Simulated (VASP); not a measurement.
# NaCd4As3 (R-3m) in VASP: single point with PBE

Aim: the single point of NaCd4As3 with PBE.

Everything below comes from runs of VASP 6.6.1. Logs are shortened: lines on timing, memory, paths and dates and some standing lists are left out, and cuts for length are marked.

### 1 Starting point

It takes space group R-3m (No. 166, trigonal). The conventional cell has a = 4.545 Å, b = 4.545 Å, c = 34.150 Å, α = 90.00°, β = 90.00°, γ = 120.00°. Na (site symmetry -3m) is surrounded by 6 As at 3.19 Å and 6 Cd at 3.58 Å. Around Cd (site symmetry 3m) lie 3 As at 2.70 Å. Cd (site symmetry 3m) has 4 As at 2.71 to 2.87 Å as nearest neighbours. As (site symmetry 3m) is surrounded by 4 Cd at 2.70 to 2.71 Å. As (site symmetry -3m) is surrounded by 8 Cd at 2.87 to 3.26 Å.

The cell comes from a database or a generator and needn't be the stable form of this composition.

### 2 Single point, PBE

INCAR

```
PREC = Accurate ; ENCUT = 520
EDIFF = 1E-6 ; ISMEAR = 0
SIGMA = 0.1 ; LREAL = False
LASPH = True ; NELM = 100
ALGO = Fast ; ISIF = 2
LWAVE = False ; LCHARG = False
GGA = PE ; NBANDS = 45
```

KPOINTS

```
Automatic mesh
0
Gamma
  6 6 6
```

POSCAR

```
NaCd4As3
1.0
    2.2723350000      1.3119330000     11.3834690000
   -2.2723350000      1.3119330000     11.3834690000
    0.0000000000     -2.6238670000     11.3834690000
Na Cd As
1 4 3
Direct
    0.5000000000      0.5000000000      0.5000000000
    0.0954690000      0.0954690000      0.0954690000
    0.9045310000      0.9045310000      0.9045310000
    0.2991760000      0.2991760000      0.2991760000
    0.7008240000      0.7008240000      0.7008240000
    0.2197950000      0.2197950000      0.2197950000
    0.7802050000      0.7802050000      0.7802050000
    0.0000000000      0.0000000000      0.0000000000
```

Potentials or basis: VASP PAW PBE potentials, release 64 (Na_pv, Cd, As).

The run is started by

```bash
$ cat potpaw_PBE.64/Na_pv/POTCAR potpaw_PBE.64/Cd/POTCAR potpaw_PBE.64/As/POTCAR > POTCAR
$ mpirun -np 1 vasp_std > vasp.out
```

OUTCAR:

```text
PREC = Accurate
   ENCUT = 520
   EDIFF = 1E-6
   ISMEAR = 0
   LREAL = False
   LASPH = True
   NELM = 100
   ISIF = 2
   GGA = PE

 ion  position               nearest neighbor table
   1  0.500  0.500  0.500-
   2  0.095  0.095  0.095-   7 2.70   7 2.70   7 2.70   8 3.26   5 3.36   5 3.36   5 3.36
   3  0.905  0.905  0.905-   6 2.70   6 2.70   6 2.70   8 3.26   4 3.36   4 3.36   4 3.36
   4  0.299  0.299  0.299-   6 2.71   8 2.87   8 2.87   8 2.87   3 3.36   3 3.36   3 3.36   5 3.51
                             5 3.51   5 3.51
   5  0.701  0.701  0.701-   7 2.71   8 2.87   8 2.87   8 2.87   2 3.36   2 3.36   2 3.36   4 3.51
                             4 3.51   4 3.51
   6  0.220  0.220  0.220-   3 2.70   3 2.70   3 2.70   4 2.71
   7  0.780  0.780  0.780-   2 2.70   2 2.70   2 2.70   5 2.71
   8  0.000  0.000  0.000-   5 2.87   5 2.87   4 2.87   4 2.87   5 2.87   4 2.87   3 3.26   2 3.26

  LATTYP: Found a trigonal (rhomboedric) cell.
 ALAT       =    11.6819536475
 COS(alpha) =     0.9243265032

  Lattice vectors:

 A1 = (   2.2723350000,   1.3119330000,  11.3834690000)
 A2 = (  -2.2723350000,   1.3119330000,  11.3834690000)
 A3 = (   0.0000000000,  -2.6238670000,  11.3834690000)

Analysis of symmetry for initial positions (statically):
=====================================================================
 Subroutine PRICEL returns:
 Original cell was already a primitive cell.

 Routine SETGRP: Setting up the symmetry group for a
 trigonal (rhombohedral) supercell.

 Subroutine GETGRP returns: Found 12 space group operations
 (whereof 12 operations were pure point group operations)
 out of a pool of 12 trial point group operations.

The static configuration has the point symmetry D_3d.

Analysis of symmetry for dynamics (positions and initial velocities):
=====================================================================
 Subroutine PRICEL returns:
 Original cell was already a primitive cell.

 Routine SETGRP: Setting up the symmetry group for a
 trigonal (rhombohedral) supercell.

 Subroutine GETGRP returns: Found 12 space group operations
 (whereof 12 operations were pure point group operations)
 out of a pool of 12 trial point group operations.

The dynamic configuration has the point symmetry D_3d.

[... 114 lines left out ...]
   IBRION =     -1    ionic relax: 0-MD 1-quasi-New 2-CG
   NFREE  =      0    steps in history (QN), initial steepest desc. (CG)
   ISIF   =      2    stress and relaxation
   ISYM   =      2    0-nonsym 1-usesym 2-fastsym
   POTIM  = 0.5000    time-step for ionic-motion
   TEBEG  =    0.0;   TEEND  =   0.0 temperature during run
   PSTRESS=    0.0 pullay stress
   NELECT =      70.0000    total number of electrons
   NUPDOWN=      -1.0000    fix difference up-down
   EMIN   =  10.00;   EMAX   =-10.00  energy-range for DOS
   EFERMI =   0.00;   METHOD = LEGACY
   ISMEAR =     0;   SIGMA  =   0.10  broadening in eV -4-tet -1-fermi 0-gaus
   EFERMI_NEDOS =   21; number of points for ismear=-14 and -15
   IALGO  =     68    algorithm
   IMIX   =      4    mixing-type and parameters
     AMIX     =   0.40;   BMIX     =  1.00
     AMIX_MAG =   1.60;   BMIX_MAG =  1.00
  volume/ion in A,a.u.               =      25.45       171.76
  Fermi-wavevector in a.u.,A,eV,Ry     =   1.146844  2.167220 17.895064  1.315250
  Thomas-Fermi vector in A             =   2.283526
   LORBIT       =      0    0 simple, 1 ext, 2 COOP (PROOUT), +10 PAW based schemes
   GGA     = PE    functional components
   LHFCALC =     F    Hartree Fock is set to
   AEXX    =    0.0000 exact exchange contribution
   IVDW    =     0    specifies the selected vdW correction
   LEPSILON=     F    determine dielectric tensor
   LRPA    =     F    only Hartree local field effects (RPA)
 non-spin polarized calculation
 RMM-DIIS sequential band-by-band and
 Gauss-broadening in eV      SIGMA  =   0.10
  energy-cutoff  :      520.00
  volume of cell :      203.62
 maximum number of plane-waves:      5551
 NGX is ok and might be reduce to    90
   NGX = 43   NGY = 43   NGZ = 43

 number of electron      70.0000004 magnetization

 Free energy of the ion-electron system (eV)
  ---------------------------------------------------
  ext. energy  EPLUGINS =         0.00000000
  ---------------------------------------------------
  free energy    TOTEN  =       -19.99482955 eV

  energy without entropy =      -19.99209093  energy(sigma->0) =      -19.99346024

 E-fermi :   2.1103     XC(G=0):  -9.3076

 val. band max:        2.0787071790   @ k =   0.3333   0.3333   0.3333
 cond. band min:       2.1471088860   @ k =   0.1667   0.1667   0.1667
 fundamental gap:      0.0684017071
 Fermi energy:         2.1103238610

 k-point     1 :       0.0000    0.0000    0.0000
  band No.  band energies     occupation
      1     -22.0615      2.00000
      2     -22.0529      2.00000
      3     -22.0529      2.00000
      4      -9.0717      2.00000
      5      -8.7482      2.00000
      6      -8.7481      2.00000
[... 1141 lines left out ...]
     44       7.1767      0.00000
     45       8.0712      0.00000

 [... further k-points ...]

------------------------ aborting loop because EDIFF is reached ----------------------------------------

  FORCE on cell =-STRESS in cart. coord.  units (eV):
  Direction    XX          YY          ZZ          XY          YZ          ZX
  --------------------------------------------------------------------------------------
  -------------------------------------------------------------------------------------
  Total       -0.2098939     -0.2098940     -0.1501290      0.0000000      0.0000000      0.0000000
  in kB       -1.6515832     -1.6515835     -1.1813138      0.0000000      0.0000000      0.0000000
  external PRESSURE =      -1.4948269 kB  Pullay stress =       0.0000000 kB

 VOLUME and BASIS-vectors are now :
 -----------------------------------------------------------------------------
  energy-cutoff  :      520.00
  volume of cell :      203.62
      direct lattice vectors                 reciprocal lattice vectors
     2.272335000  1.311933000 11.383469000     0.220037979  0.127038976  0.029282232
    -2.272335000  1.311933000 11.383469000    -0.220037979  0.127038976  0.029282232
     0.000000000 -2.623867000 11.383469000     0.000000000 -0.254077951  0.029282220

 POSITION                                       TOTAL-FORCE (eV/Angst)
 -----------------------------------------------------------------------------------
      0.00000     -0.00000     17.07520         0.000000      0.000000      0.000000
      0.00000     -0.00000      3.26031        -0.000000      0.000000     -0.022618
      0.00000     -0.00000     30.89010        -0.000000     -0.000000      0.022618
      0.00000     -0.00000     10.21698        -0.000000     -0.000000      0.003791
      0.00000     -0.00000     23.93342        -0.000000      0.000000     -0.003791
      0.00000     -0.00000      7.50609        -0.000000     -0.000000      0.042510
      0.00000     -0.00000     26.64432        -0.000000      0.000000     -0.042510
      0.00000      0.00000      0.00000        -0.000000      0.000000      0.000000
 -----------------------------------------------------------------------------------
    total drift:                               -0.000000      0.000000     -0.000000

  FREE ENERGIE OF THE ION-ELECTRON SYSTEM (eV)
  ---------------------------------------------------
  free  energy   TOTEN  =       -19.9948295539 eV

  energy  without entropy=      -19.9920909252  energy(sigma->0) =      -19.99346024
```

It took 28 min on 1 thread of AMD EPYC 9R14 (Zen 4), shared host; peak memory 1.4 GiB.

What came out:

```
Free energy            : -19.9948 eV
Pressure               : -0.1 GPa
Largest force          : 0.043 eV/Å
Band gap on the k mesh : none (metal or under the smearing width)
```

Forces on the atoms (eV/Å):
```
Na   0.000  0.000  0.000
Cd   0.000  0.000 -0.023
Cd   0.000  0.000  0.023
Cd   0.000  0.000  0.004
Cd   0.000  0.000 -0.004
As   0.000  0.000  0.043
As   0.000  0.000 -0.043
As   0.000  0.000  0.000
```

Levels at points of the mesh, in eV from the Fermi level:
```csv
k point,band 33,band 34,band 35,band 36,band 37,band 38
"(0.00, 0.00, 0.00)",-0.40,-0.09,0.06,0.06,0.11,0.61
"(0.50, 0.00, 0.00)",-1.56,-1.10,-0.85,0.44,1.44,1.75
"(0.50, 0.50, 0.00)",-1.32,-1.05,-0.84,0.42,1.13,2.13
"(0.50, 0.50, 0.50)",-0.19,-0.19,-0.10,-0.10,0.71,0.83
```
